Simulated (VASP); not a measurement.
# EuGa4 (I4/mmm) in VASP: single point with LDA+U

Aim: the single point of EuGa4 with LDA+U.

Program: VASP 6.6.1. These are calculated values, not measurements. Logs are shortened: lines on timing, memory, paths and dates and some standing lists are left out, and cuts for length are marked.

### 1 The cell of the first run

Symmetry: I4/mmm, No. 139, tetragonal system. Conventional cell: a = 4.420 Å, b = 4.420 Å, c = 10.720 Å, α = 90.00°, β = 90.00°, γ = 90.00°. Eu (site symmetry 4/mmm) has 18 Ga at 3.38 to 4.07 Å and 4 Eu at 4.42 Å within 4.5 Å. Within 3.5 Å of Ga (site symmetry -4m2) lie 8 Ga at 2.61 to 3.13 Å and 4 Eu at 3.47 Å. Ga (site symmetry 4mm) has 5 Ga at 2.57 to 2.61 Å and 4 Eu at 3.38 Å within 3.4 Å.

### 2 Single point, LDA+U, collinear spin, ferromagnetic start

Input file INCAR:

```
SYSTEM = EuGa4
PREC = Accurate
ENCUT = 520
EDIFF = 1E-6
ISMEAR = -1
SIGMA = 0.15
LREAL = .FALSE.
LASPH = .TRUE.
NELM = 150
ALGO = Normal
ISIF = 2
LWAVE = .FALSE.
LCHARG = .TRUE.
ISPIN = 2
MAGMOM = 6.9 0 0 0 0
LORBIT = 11
LMAXMIX = 6
LDAU = .TRUE.
LDAUTYPE = 2
LDAUL = 3 -1
LDAUU = 6 0
LDAUJ = 0 0
LDAUPRINT = 1
GGA = CA
LVHAR = .TRUE.
NBANDS = 46
KPAR = 4
```

Input file KPOINTS:

```
regular mesh
0
G
  12 12 12
  0 0 0
```

Input file POSCAR:

```
EuGa4
1.0
   -2.2100000000      2.2100000000      5.3600000000
    2.2100000000     -2.2100000000      5.3600000000
    2.2100000000      2.2100000000     -5.3600000000
Eu Ga
1 4
Direct
    0.0000000000      0.0000000000      0.0000000000
    0.7500000000      0.2500000000      0.5000000000
    0.2500000000      0.7500000000      0.5000000000
    0.3800000000      0.3800000000      0.0000000000
    0.6200000000      0.6200000000      0.0000000000
```

Potentials or basis: VASP PAW PBE potentials, release 64 (Eu, Ga_d).

On the command line:

```bash
cat potpaw_PBE.64/Eu/POTCAR potpaw_PBE.64/Ga_d/POTCAR > POTCAR
mpirun -np 4 vasp_std > vasp.out
```

OUTCAR:

```text
SYSTEM = EuGa4
   PREC = Accurate
   ENCUT = 520
   EDIFF = 1E-6
   ISMEAR = -1
   LREAL = .FALSE.
   LASPH = .TRUE.
   NELM = 150
   ISIF = 2
   ISPIN = 2
   LORBIT = 11
   GGA = CA

 ion  position               nearest neighbor table
   1  0.000  0.000  0.000-
   2  0.750  0.250  0.500-   4 2.61   5 2.61   4 2.61   5 2.61
   3  0.250  0.750  0.500-   4 2.61   5 2.61   4 2.61   5 2.61
   4  0.380  0.380  0.000-   5 2.57   3 2.61   2 2.61   3 2.61   2 2.61
   5  0.620  0.620  0.000-   4 2.57   2 2.61   3 2.61   2 2.61   3 2.61

  LATTYP: Found a body centered tetragonal cell.
 ALAT       =     4.4200000000
 C/A-ratio  =     2.4253393665

  Lattice vectors:

 A1 = (  -2.2100000000,   2.2100000000,   5.3600000000)
 A2 = (   2.2100000000,  -2.2100000000,   5.3600000000)
 A3 = (   2.2100000000,   2.2100000000,  -5.3600000000)

Analysis of symmetry for initial positions (statically):
=====================================================================
 Subroutine PRICEL returns:
 Original cell was already a primitive cell.

 Routine SETGRP: Setting up the symmetry group for a
 body centered tetragonal supercell.

 Subroutine GETGRP returns: Found 16 space group operations
 (whereof 16 operations were pure point group operations)
 out of a pool of 16 trial point group operations.

The static configuration has the point symmetry D_4h.

Analysis of symmetry for dynamics (positions and initial velocities):
=====================================================================
 Subroutine PRICEL returns:
 Original cell was already a primitive cell.

 Routine SETGRP: Setting up the symmetry group for a
 body centered tetragonal supercell.

 Subroutine GETGRP returns: Found 16 space group operations
 (whereof 16 operations were pure point group operations)
 out of a pool of 16 trial point group operations.

The dynamic configuration has the point symmetry D_4h.

Analysis of structural, dynamic, and magnetic symmetry:
=====================================================================
 Subroutine PRICEL returns:
 Original cell was already a primitive cell.

 Routine SETGRP: Setting up the symmetry group for a
 body centered tetragonal supercell.

 Subroutine GETGRP returns: Found 16 space group operations
 (whereof 16 operations were pure point group operations)
 out of a pool of 16 trial point group operations.

The overall configuration has the point symmetry D_4h.

 Subroutine INISYM returns: Found 16 space group operations
 (whereof 16 operations are pure point group operations),
 and found     1 'primitive' translations

----------------------------------------------------------------------------------------

                                     Primitive cell

  volume of cell :     104.7151

  direct lattice vectors                    reciprocal lattice vectors
    -2.210000000  2.210000000  5.360000000     0.000000000  0.226244344  0.093283582
     2.210000000 -2.210000000  5.360000000     0.226244344  0.000000000  0.093283582
[... 134 lines left out ...]

 onsite density matrix

spin component  1

  0.9727 -0.0000  0.0011  0.0000  0.0000 -0.0000  0.0000
 -0.0000  0.9692  0.0000  0.0000 -0.0000  0.0000 -0.0000
  0.0011  0.0000  0.9734 -0.0000 -0.0000 -0.0000  0.0000
  0.0000  0.0000 -0.0000  0.9754 -0.0000 -0.0000 -0.0000
  0.0000 -0.0000 -0.0000 -0.0000  0.9734  0.0000 -0.0011
 -0.0000  0.0000 -0.0000 -0.0000  0.0000  0.9746 -0.0000
  0.0000 -0.0000  0.0000 -0.0000 -0.0011 -0.0000  0.9727

spin component  2

  0.0008  0.0000 -0.0003 -0.0000 -0.0000  0.0000  0.0000
  0.0000  0.0012 -0.0000 -0.0000  0.0000 -0.0000  0.0000
 -0.0003 -0.0000  0.0008  0.0000 -0.0000  0.0000 -0.0000
 -0.0000 -0.0000  0.0000  0.0008 -0.0000  0.0000  0.0000
 -0.0000  0.0000 -0.0000 -0.0000  0.0008 -0.0000  0.0003
  0.0000 -0.0000  0.0000  0.0000 -0.0000  0.0012  0.0000
  0.0000  0.0000 -0.0000  0.0000  0.0003  0.0000  0.0008

 occupancies and eigenvectors

  o =  0.0005  v =  0.0000  0.0000  0.0000  0.0000  0.0000  0.0000  0.0000  0.0002  0.0000  0.0002  0.0000  0.7235  0.0000 -0.6903      0.0000  0.0000  0.0000  0.0000  0.0000  0.0000  0.0000  0.0000  0.0000  0.0000  0.0000  0.0000  0.0000  0.0000
  o =  0.0005  v =  0.0000  0.0000  0.0000  0.0000  0.0000  0.0000  0.0000  0.6903  0.0000  0.7235  0.0000 -0.0002 -0.0000  0.0002      0.0000  0.0000  0.0000  0.0000  0.0000  0.0000  0.0000  0.0000  0.0000  0.0000  0.0000  0.0000  0.0000  0.0000
  o =  0.0008  v =  0.0000  0.0000  0.0000  0.0000  0.0000  0.0000  0.0000  0.0000 -0.0000 -0.0000  1.0000 -0.0000 -0.0000  0.0000      0.0000  0.0000  0.0000  0.0000  0.0000  0.0000  0.0000  0.0000  0.0000  0.0000  0.0000  0.0000  0.0000  0.0000
  o =  0.0011  v =  0.0000  0.0000  0.0000  0.0000  0.0000  0.0000  0.0000 -0.0002  0.0000  0.0001 -0.0000 -0.6903 -0.0000 -0.7235      0.0000  0.0000  0.0000  0.0000  0.0000  0.0000  0.0000  0.0000  0.0000  0.0000  0.0000  0.0000  0.0000  0.0000
  o =  0.0011  v =  0.0000  0.0000  0.0000  0.0000  0.0000  0.0000  0.0000  0.7235 -0.0000 -0.6903 -0.0000 -0.0001  0.0000 -0.0002      0.0000  0.0000  0.0000  0.0000  0.0000  0.0000  0.0000  0.0000  0.0000  0.0000  0.0000  0.0000  0.0000  0.0000
  o =  0.0012  v =  0.0000  0.0000  0.0000  0.0000  0.0000  0.0000  0.0000  0.0000  1.0000 -0.0000  0.0000  0.0000  0.0000  0.0000      0.0000  0.0000  0.0000  0.0000  0.0000  0.0000  0.0000  0.0000  0.0000  0.0000  0.0000  0.0000  0.0000  0.0000
  o =  0.0012  v =  0.0000  0.0000  0.0000  0.0000  0.0000  0.0000  0.0000 -0.0000 -0.0000  0.0000  0.0000 -0.0000  1.0000 -0.0000      0.0000  0.0000  0.0000  0.0000  0.0000  0.0000  0.0000  0.0000  0.0000  0.0000  0.0000  0.0000  0.0000  0.0000
  o =  0.9692  v =  0.0000 -1.0000 -0.0000  0.0000 -0.0000  0.0000 -0.0000  0.0000  0.0000  0.0000  0.0000  0.0000  0.0000  0.0000      0.0000  0.0000  0.0000  0.0000  0.0000  0.0000  0.0000  0.0000  0.0000  0.0000  0.0000  0.0000  0.0000  0.0000
  o =  0.9719  v =  0.8134  0.0000 -0.5817 -0.0000  0.0000 -0.0000  0.0000  0.0000  0.0000  0.0000  0.0000  0.0000  0.0000  0.0000      0.0000  0.0000  0.0000  0.0000  0.0000  0.0000  0.0000  0.0000  0.0000  0.0000  0.0000  0.0000  0.0000  0.0000
  o =  0.9719  v = -0.0000 -0.0000  0.0000 -0.0000  0.5817 -0.0000  0.8134  0.0000  0.0000  0.0000  0.0000  0.0000  0.0000  0.0000      0.0000  0.0000  0.0000  0.0000  0.0000  0.0000  0.0000  0.0000  0.0000  0.0000  0.0000  0.0000  0.0000  0.0000
  o =  0.9741  v =  0.5817 -0.0000  0.8134  0.0000  0.0001  0.0000 -0.0001  0.0000  0.0000  0.0000  0.0000  0.0000  0.0000  0.0000      0.0000  0.0000  0.0000  0.0000  0.0000  0.0000  0.0000  0.0000  0.0000  0.0000  0.0000  0.0000  0.0000  0.0000
  o =  0.9741  v = -0.0001 -0.0000 -0.0001 -0.0000  0.8134 -0.0000 -0.5817  0.0000  0.0000  0.0000  0.0000  0.0000  0.0000  0.0000      0.0000  0.0000  0.0000  0.0000  0.0000  0.0000  0.0000  0.0000  0.0000  0.0000  0.0000  0.0000  0.0000  0.0000
  o =  0.9746  v = -0.0000  0.0000 -0.0000  0.0000  0.0000  1.0000 -0.0000  0.0000  0.0000  0.0000  0.0000  0.0000  0.0000  0.0000      0.0000  0.0000  0.0000  0.0000  0.0000  0.0000  0.0000  0.0000  0.0000  0.0000  0.0000  0.0000  0.0000  0.0000
  o =  0.9754  v =  0.0000  0.0000 -0.0000  1.0000  0.0000 -0.0000 -0.0000  0.0000  0.0000  0.0000  0.0000  0.0000  0.0000  0.0000      0.0000  0.0000  0.0000  0.0000  0.0000  0.0000  0.0000  0.0000  0.0000  0.0000  0.0000  0.0000  0.0000  0.0000

 number of electron      69.0000000 magnetization       7.0220977

 Free energy of the ion-electron system (eV)
  ---------------------------------------------------
  ext. energy  EPLUGINS =         0.00000000
  ---------------------------------------------------
  free energy    TOTEN  =       -27.54936665 eV

  energy without entropy =      -27.44491552  energy(sigma->0) =      -27.49714109

 E-fermi :   4.6959     XC(G=0): -11.0594

 val. band max:        4.6942410077   @ k =  -0.0833   0.5000   0.0833
 cond. band min:       4.6968371540   @ k =  -0.0833  -0.0833   0.0833
 fundamental gap:      0.0025961464
 Fermi energy:         4.6958829352

 spin component 1

 k-point     1 :       0.0000    0.0000    0.0000
  band No.  band energies     occupation
      1     -35.5390      1.00000
      2     -14.6927      1.00000
      3     -14.6010      1.00000
      4     -14.6010      1.00000
      5     -10.4624      1.00000
      6     -10.4428      1.00000
[... 2345 lines left out ...]
     45      12.9979      0.00000
     46      13.1775      0.00000

 [... further k-points ...]
[... 5 lines left out ...]
  --------------------------------------------------------------------------------------
  -------------------------------------------------------------------------------------
  Total       -2.5290174     -2.5290174     -3.4965054      0.0000000     -0.0000000      0.0000000
  in kB      -38.6948410    -38.6948410    -53.4977423      0.0000000     -0.0000000      0.0000000
  external PRESSURE =     -43.6291414 kB  Pullay stress =       0.0000000 kB

 VOLUME and BASIS-vectors are now :
 -----------------------------------------------------------------------------
  energy-cutoff  :      520.00
  volume of cell :      104.72
      direct lattice vectors                 reciprocal lattice vectors
    -2.210000000  2.210000000  5.360000000     0.000000000  0.226244344  0.093283582
     2.210000000 -2.210000000  5.360000000     0.226244344  0.000000000  0.093283582
     2.210000000  2.210000000 -5.360000000     0.226244344  0.226244344  0.000000000

 POSITION                                       TOTAL-FORCE (eV/Angst)
 -----------------------------------------------------------------------------------
      0.00000      0.00000      0.00000         0.000000      0.000000      0.000000
      0.00000      2.21000      2.68000         0.000000      0.000000      0.000000
      2.21000      0.00000      2.68000         0.000000      0.000000      0.000000
      0.00000      0.00000      4.07360        -0.000000     -0.000000      0.273185
      0.00000      0.00000      6.64640         0.000000      0.000000     -0.273185
 -----------------------------------------------------------------------------------
    total drift:                                0.000000     -0.000000      0.000000

  FREE ENERGIE OF THE ION-ELECTRON SYSTEM (eV)
  ---------------------------------------------------
  free  energy   TOTEN  =       -27.5493666465 eV

  energy  without entropy=      -27.4449155246  energy(sigma->0) =      -27.49714109

 total charge

# of ion       s       p       d       f       tot
--------------------------------------------------
    1        2.021   5.696   0.283   6.810  14.811
    2        0.962   0.716   9.957   0.000  11.635
    3        0.962   0.716   9.957   0.000  11.635
    4        0.928   0.803   9.952   0.000  11.683
    5        0.928   0.803   9.952   0.000  11.683
--------------------------------------------------
tot          5.802   8.734  40.100   6.810  61.447

 magnetization (x)

# of ion       s       p       d       f       tot
--------------------------------------------------
    1       -0.009  -0.090   0.053   6.798   6.752
    2       -0.005  -0.006   0.001   0.000  -0.010
    3       -0.005  -0.006   0.001   0.000  -0.010
    4       -0.004  -0.010   0.001   0.000  -0.013
    5       -0.004  -0.010   0.001   0.000  -0.013
--------------------------------------------------
tot         -0.026  -0.122   0.056   6.798   6.706
```

Run time: 10 min. Hardware: 4 MPI ranks of Intel Xeon 6975P-C (Granite Rapids), shared host; peak memory 1.1 GiB.

Results:

```yaml
Free_energy: -27.5494 eV
Pressure: -4.4 GPa
Largest_force: 0.273 eV/Å
Band_gap_on_the_k_mesh: zero (filled and empty bands overlap)
Net_moment: 7.02 μB per cell
Site_moments: Eu +6.75; Ga -0.01 μB
Valence_electrons_inside_the_program's_atomic_spheres: Eu 14.81; Ga 11.63, 11.68 (each value once)
```

Forces in eV/Å, atoms in the order of the input:
```
Eu   0.000  0.000  0.000
Ga   0.000  0.000  0.000
Ga   0.000  0.000  0.000
Ga   0.000  0.000  0.273
Ga   0.000  0.000 -0.273
```

Eigenvalues of the final occupation matrices:
| site | spin | trace | eigenvalues |
| --- | --- | --- | --- |
| site 1 f | 1 | 6.81 | 0.97 0.97 0.97 0.97 0.97 0.97 0.98 |
| site 1 f | 2 | 0.01 | 0.00 0.00 0.00 0.00 0.00 0.00 0.00 |

Caveat: the cell stands under tension; the PAW data sets were made with another functional, which shifts forces and pressure a little; spin-orbit coupling is left out, which moves the levels of the heavy elements. The state reached can hang on the start; a lower one may exist.
